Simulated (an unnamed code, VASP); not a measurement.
# SnO2 (Cassiterite) in two plane-wave programs, part 2 of 3

Aim: how closely do two programs agree when they are given the same cell, functional and k mesh? The cell is taken from a series of runs on this material, whose earlier steps may have relaxed, scaled, displaced or heated it; both programs get it as it stands.

VASP 6.6.1 and the unnamed code.

So far: The structure; VASP: zone-centre phonons, LDA.

## (2) VASP: zone-centre phonons, LDA (continued)

Level of this step: LDA; plane waves and PAW (Sn_d, O) (VASP).

Parts of OUTCAR (step 2):

```text
ion  position               nearest neighbor table
   1  0.000  0.000  0.000-   3 2.05   5 2.05   4 2.06   6 2.06   4 2.06   6 2.06   2 3.71   2 3.71
                             2 3.71   2 3.71   2 3.71   2 3.71   2 3.71   2 3.71
   2  0.500  0.500  0.500-   4 2.05   6 2.05   5 2.06   3 2.06   3 2.06   5 2.06   1 3.71   1 3.71
                             1 3.71   1 3.71   1 3.71   1 3.71   1 3.71   1 3.71
   3  0.306  0.306  0.000-   1 2.05   2 2.06   2 2.06
   4  0.194  0.806  0.500-   2 2.05   1 2.06   1 2.06
   5  0.694  0.694  0.000-   1 2.05   2 2.06   2 2.06
   6  0.806  0.194  0.500-   2 2.05   1 2.06   1 2.06

  LATTYP: Found a simple tetragonal cell.
 ALAT       =     4.7380000000
 C/A-ratio  =     0.6725411566

 Subroutine GETGRP returns: Found 16 space group operations
 (whereof  8 operations were pure point group operations)

The static configuration has the point symmetry D_2h.
 The point group associated with its full space group is D_4h.

 Found     50 irreducible k-points:

   k-points           NKPTS =     50   k-points in BZ     NKDIM =     50   number of bands    NBANDS=     32

   dimension x,y,z NGX =    40 NGY =   40 NGZ =   28
   dimension x,y,z NGXF=    80 NGYF=   80 NGZF=   56

   ENCUT  =  600.0 eV  44.10 Ry    6.64 a.u.   9.46  9.46  6.36*2*pi/ulx,y,z

   NELECT =      52.0000    total number of electrons

 k-points in reciprocal lattice and weights: Automatic mesh
   0.00000000  0.00000000  0.00000000       0.003
   0.16666667  0.00000000  0.00000000       0.014
   0.33333333  0.00000000  0.00000000       0.014
   0.50000000  0.00000000  0.00000000       0.007
   0.16666667  0.16666667  0.00000000       0.014
   0.33333333  0.16666667  0.00000000       0.028
   0.50000000  0.16666667  0.00000000       0.014
   0.33333333  0.33333333  0.00000000       0.014
   0.50000000  0.33333333  0.00000000       0.014
[...]
0.50000000  0.33333333  0.50000000       0.014
   0.50000000  0.50000000  0.50000000       0.003

 average (electrostatic) potential at core
       1 -99.2179       2 -99.2179       3 -69.0030       4 -69.0030       5 -69.0030
       6 -69.0030

 Eigenvectors and eigenvalues of the dynamical matrix
 ----------------------------------------------------

   1 f  =   22.610832 THz   142.068050 2PiTHz  754.216186 cm-1    93.510847 meV
             X         Y         Z           dx          dy          dz
      0.000000  0.000000  0.000000     0.000000    0.000000   -0.000000
      2.369000  2.369000  1.593250     0.000000    0.000000    0.000000
      1.450232  1.450232  0.000000    -0.353553   -0.353553    0.000000
      0.918768  3.819232  1.593250    -0.353553    0.353553   -0.000000
      3.287768  3.287768  0.000000     0.353553    0.353553   -0.000000
      3.819232  0.918768  1.593250     0.353553   -0.353553   -0.000000

   2 f  =   18.748145 THz   117.798071 2PiTHz  625.370809 cm-1    77.536064 meV
             X         Y         Z           dx          dy          dz
      0.000000  0.000000  0.000000    -0.000000   -0.000000   -0.000000
      2.369000  2.369000  1.593250    -0.000000   -0.000000   -0.000000
      1.450232  1.450232  0.000000     0.353553    0.353553   -0.000000
      0.918768  3.819232  1.593250    -0.353553    0.353553    0.000000
      3.287768  3.287768  0.000000    -0.353553   -0.353553    0.000000
      3.819232  0.918768  1.593250     0.353553   -0.353553    0.000000

   3 f  =   17.919766 THz   112.593212 2PiTHz  597.739064 cm-1    74.110165 meV
             X         Y         Z           dx          dy          dz
      0.000000  0.000000  0.000000    -0.127395    0.189143   -0.000000
      2.369000  2.369000  1.593250    -0.058643    0.151607   -0.000000
      1.450232  1.450232  0.000000    -0.225100   -0.039887    0.000000
      0.918768  3.819232  1.593250     0.478332   -0.423937   -0.000000
      3.287768  3.287768  0.000000    -0.225100   -0.039887   -0.000000
      3.819232  0.918768  1.593250     0.478332   -0.423937   -0.000000

   4 f  =   17.919766 THz   112.593212 2PiTHz  597.739064 cm-1    74.110165 meV
             X         Y         Z           dx          dy          dz
      0.000000  0.000000  0.000000     0.151607    0.058643   -0.000000
      2.369000  2.369000  1.593250     0.189143    0.127395   -0.000000
      1.450232  1.450232  0.000000    -0.423937   -0.478332    0.000000
      0.918768  3.819232  1.593250    -0.039887    0.225100    0.000000
      3.287768  3.287768  0.000000    -0.423937   -0.478332    0.000000
      3.819232  0.918768  1.593250    -0.039887    0.225100   -0.000000

   5 f  =   16.820268 THz   105.684859 2PiTHz  561.063740 cm-1    69.563007 meV
             X         Y         Z           dx          dy          dz
      0.000000  0.000000  0.000000     0.000000    0.000000   -0.208108
      2.369000  2.369000  1.593250     0.000000    0.000000    0.208108
      1.450232  1.450232  0.000000    -0.000000   -0.000000   -0.477855
      0.918768  3.819232  1.593250     0.000000    0.000000    0.477855
      3.287768  3.287768  0.000000    -0.000000   -0.000000   -0.477855
      3.819232  0.918768  1.593250    -0.000000   -0.000000    0.477855

   6 f  =   14.051798 THz    88.290048 2PiTHz  468.717515 cm-1    58.113539 meV
             X         Y         Z           dx          dy          dz
      0.000000  0.000000  0.000000    -0.000000   -0.000000    0.000000
      2.369000  2.369000  1.593250     0.000000   -0.000000    0.000000
      1.450232  1.450232  0.000000     0.000000   -0.000000    0.272053
      0.918768  3.819232  1.593250     0.000000    0.000000   -0.652677
      3.287768  3.287768  0.000000    -0.000000   -0.000000   -0.272053
      3.819232  0.918768  1.593250     0.000000    0.000000    0.652677

   7 f  =   14.051798 THz    88.290048 2PiTHz  468.717515 cm-1    58.113539 meV
             X         Y         Z           dx          dy          dz
      0.000000  0.000000  0.000000     0.000000    0.000000   -0.000000
      2.369000  2.369000  1.593250     0.000000    0.000000   -0.000000
      1.450232  1.450232  0.000000    -0.000000    0.000000   -0.652677
      0.918768  3.819232  1.593250    -0.000000   -0.000000   -0.272053
      3.287768  3.287768  0.000000    -0.000000    0.000000    0.652677
      3.819232  0.918768  1.593250    -0.000000   -0.000000    0.272053

   8 f  =   13.954657 THz    87.679695 2PiTHz  465.477251 cm-1    57.711798 meV
             X         Y         Z           dx          dy          dz
      0.000000  0.000000  0.000000    -0.000000   -0.000000   -0.326037
      2.369000  2.369000  1.593250    -0.000000   -0.000000   -0.326037
      1.450232  1.450232  0.000000    -0.000000    0.000000    0.443678
      0.918768  3.819232  1.593250     0.000000   -0.000000    0.443678
      3.287768  3.287768  0.000000     0.000000   -0.000000    0.443678
      3.819232  0.918768  1.593250    -0.000000   -0.000000    0.443678

   9 f  =   10.453880 THz    65.683667 2PiTHz  348.703914 cm-1    43.233756 meV
             X         Y         Z           dx          dy          dz
      0.000000  0.000000  0.000000     0.000000   -0.000000    0.000000
      2.369000  2.369000  1.593250    -0.000000    0.000000   -0.000000
      1.450232  1.450232  0.000000    -0.353553    0.353553   -0.000000
      0.918768  3.819232  1.593250    -0.353553   -0.353553    0.000000
      3.287768  3.287768  0.000000     0.353553   -0.353553    0.000000
      3.819232  0.918768  1.593250     0.353553    0.353553   -0.000000

  10 f  =    8.396805 THz    52.758679 2PiTHz  280.087250 cm-1    34.726377 meV
             X         Y         Z           dx          dy          dz
      0.000000  0.000000  0.000000     0.435694    0.616319   -0.000000
      2.369000  2.369000  1.593250    -0.287709   -0.522300    0.000000
      1.450232  1.450232  0.000000    -0.064764   -0.007481    0.000000
      0.918768  3.819232  1.593250    -0.136496   -0.120386   -0.000000
      3.287768  3.287768  0.000000    -0.064764   -0.007481   -0.000000
      3.819232  0.918768  1.593250    -0.136496   -0.120386    0.000000

  11 f  =    8.396805 THz    52.758679 2PiTHz  280.087250 cm-1    34.726377 meV
             X         Y         Z           dx          dy          dz
      0.000000  0.000000  0.000000    -0.522300    0.287709    0.000000
      2.369000  2.369000  1.593250     0.616319   -0.435694   -0.000000
      1.450232  1.450232  0.000000    -0.120386    0.136496    0.000000
      0.918768  3.819232  1.593250    -0.007481    0.064764    0.000000
      3.287768  3.287768  0.000000    -0.120386    0.136496   -0.000000
      3.819232  0.918768  1.593250    -0.007481    0.064764    0.000000

  12 f  =    6.767170 THz    42.519382 2PiTHz  225.728488 cm-1    27.986753 meV
             X         Y         Z           dx          dy          dz
      0.000000  0.000000  0.000000    -0.036962   -0.018091    0.000000
      2.369000  2.369000  1.593250    -0.323247   -0.321636   -0.000000
      1.450232  1.450232  0.000000     0.044185    0.018246    0.000000
      0.918768  3.819232  1.593250     0.444138    0.442312    0.000000
      3.287768  3.287768  0.000000     0.044185    0.018246   -0.000000
      3.819232  0.918768  1.593250     0.444138    0.442312    0.000000

  13 f  =    6.767170 THz    42.519382 2PiTHz  225.728488 cm-1    27.986753 meV
             X         Y         Z           dx          dy          dz
      0.000000  0.000000  0.000000     0.321636   -0.323247    0.000000
      2.369000  2.369000  1.593250     0.018091   -0.036962   -0.000000
      1.450232  1.450232  0.000000    -0.442312    0.444138    0.000000
      0.918768  3.819232  1.593250    -0.018246    0.044185    0.000000
      3.287768  3.287768  0.000000    -0.442312    0.444138   -0.000000
      3.819232  0.918768  1.593250    -0.018246    0.044185    0.000000
    [... 43 further lines ...]
      3.287768  3.287768  0.000000    -0.064175    0.222039    0.000000
      3.819232  0.918768  1.593250    -0.063457    0.221833    0.000000

 MACROSCOPIC STATIC DIELECTRIC TENSOR IONIC CONTRIBUTION
 ------------------------------------------------------
           8.322320     0.000000     0.000000
           0.000000     8.322320     0.000000
           0.000000     0.000000     4.991551
 ------------------------------------------------------

 ELASTIC MODULI CONTR FROM IONIC RELAXATION (kBar)
 Direction    XX          YY          ZZ          XY          YZ          ZX
 --------------------------------------------------------------------------------
 XX         -65.4875     44.0265    -48.7580     -0.0000     -0.0000     -0.0000
 YY          44.0265    -65.4875    -48.7580      0.0000      0.0000      0.0000
 ZZ         -48.7580    -48.7580   -221.5505      0.0000      0.0000      0.0000
 XY          -0.0000      0.0000     -0.0000    -26.8010     -0.0000     -0.0000
 YZ          -0.0000      0.0000      0.0000     -0.0000   -203.5571     -0.0000
 ZX          -0.0000      0.0000      0.0000     -0.0000     -0.0000   -247.8489
 --------------------------------------------------------------------------------

 PIEZOELECTRIC TENSOR IONIC CONTR  for field in x, y, z        (C/m^2)
          XX          YY          ZZ          XY          YZ          ZX
  --------------------------------------------------------------------------------
  x     0.00000    -0.00000    -0.00000    -0.00000     0.00000     0.00000
  y    -0.00000    -0.00000    -0.00000    -0.00000     0.00000     0.00000
  z    -0.00000     0.00000     0.00000     0.00000     0.00000    -0.00000
```

The dielectric response converges more slowly with the mesh than energies do, so tensor and charges may still move on a finer one.

(Part 2 of 3 ends here.)

[Lines on the potential files, build, host, timing and source positions are cut from VASP's logs without a mark.]

[Logs are printed without paths, hosts, clocks, repeated set-up lines and the standing remarks that a program may print on its own settings, such as how far it seeks lower states.]

[Hosts, paths, dates, database ids (printed as entryN), source tags and the programs' standing remarks are cut or masked in the printed files.]

[VASP runs that did not converge can be left out without a line of their own.]
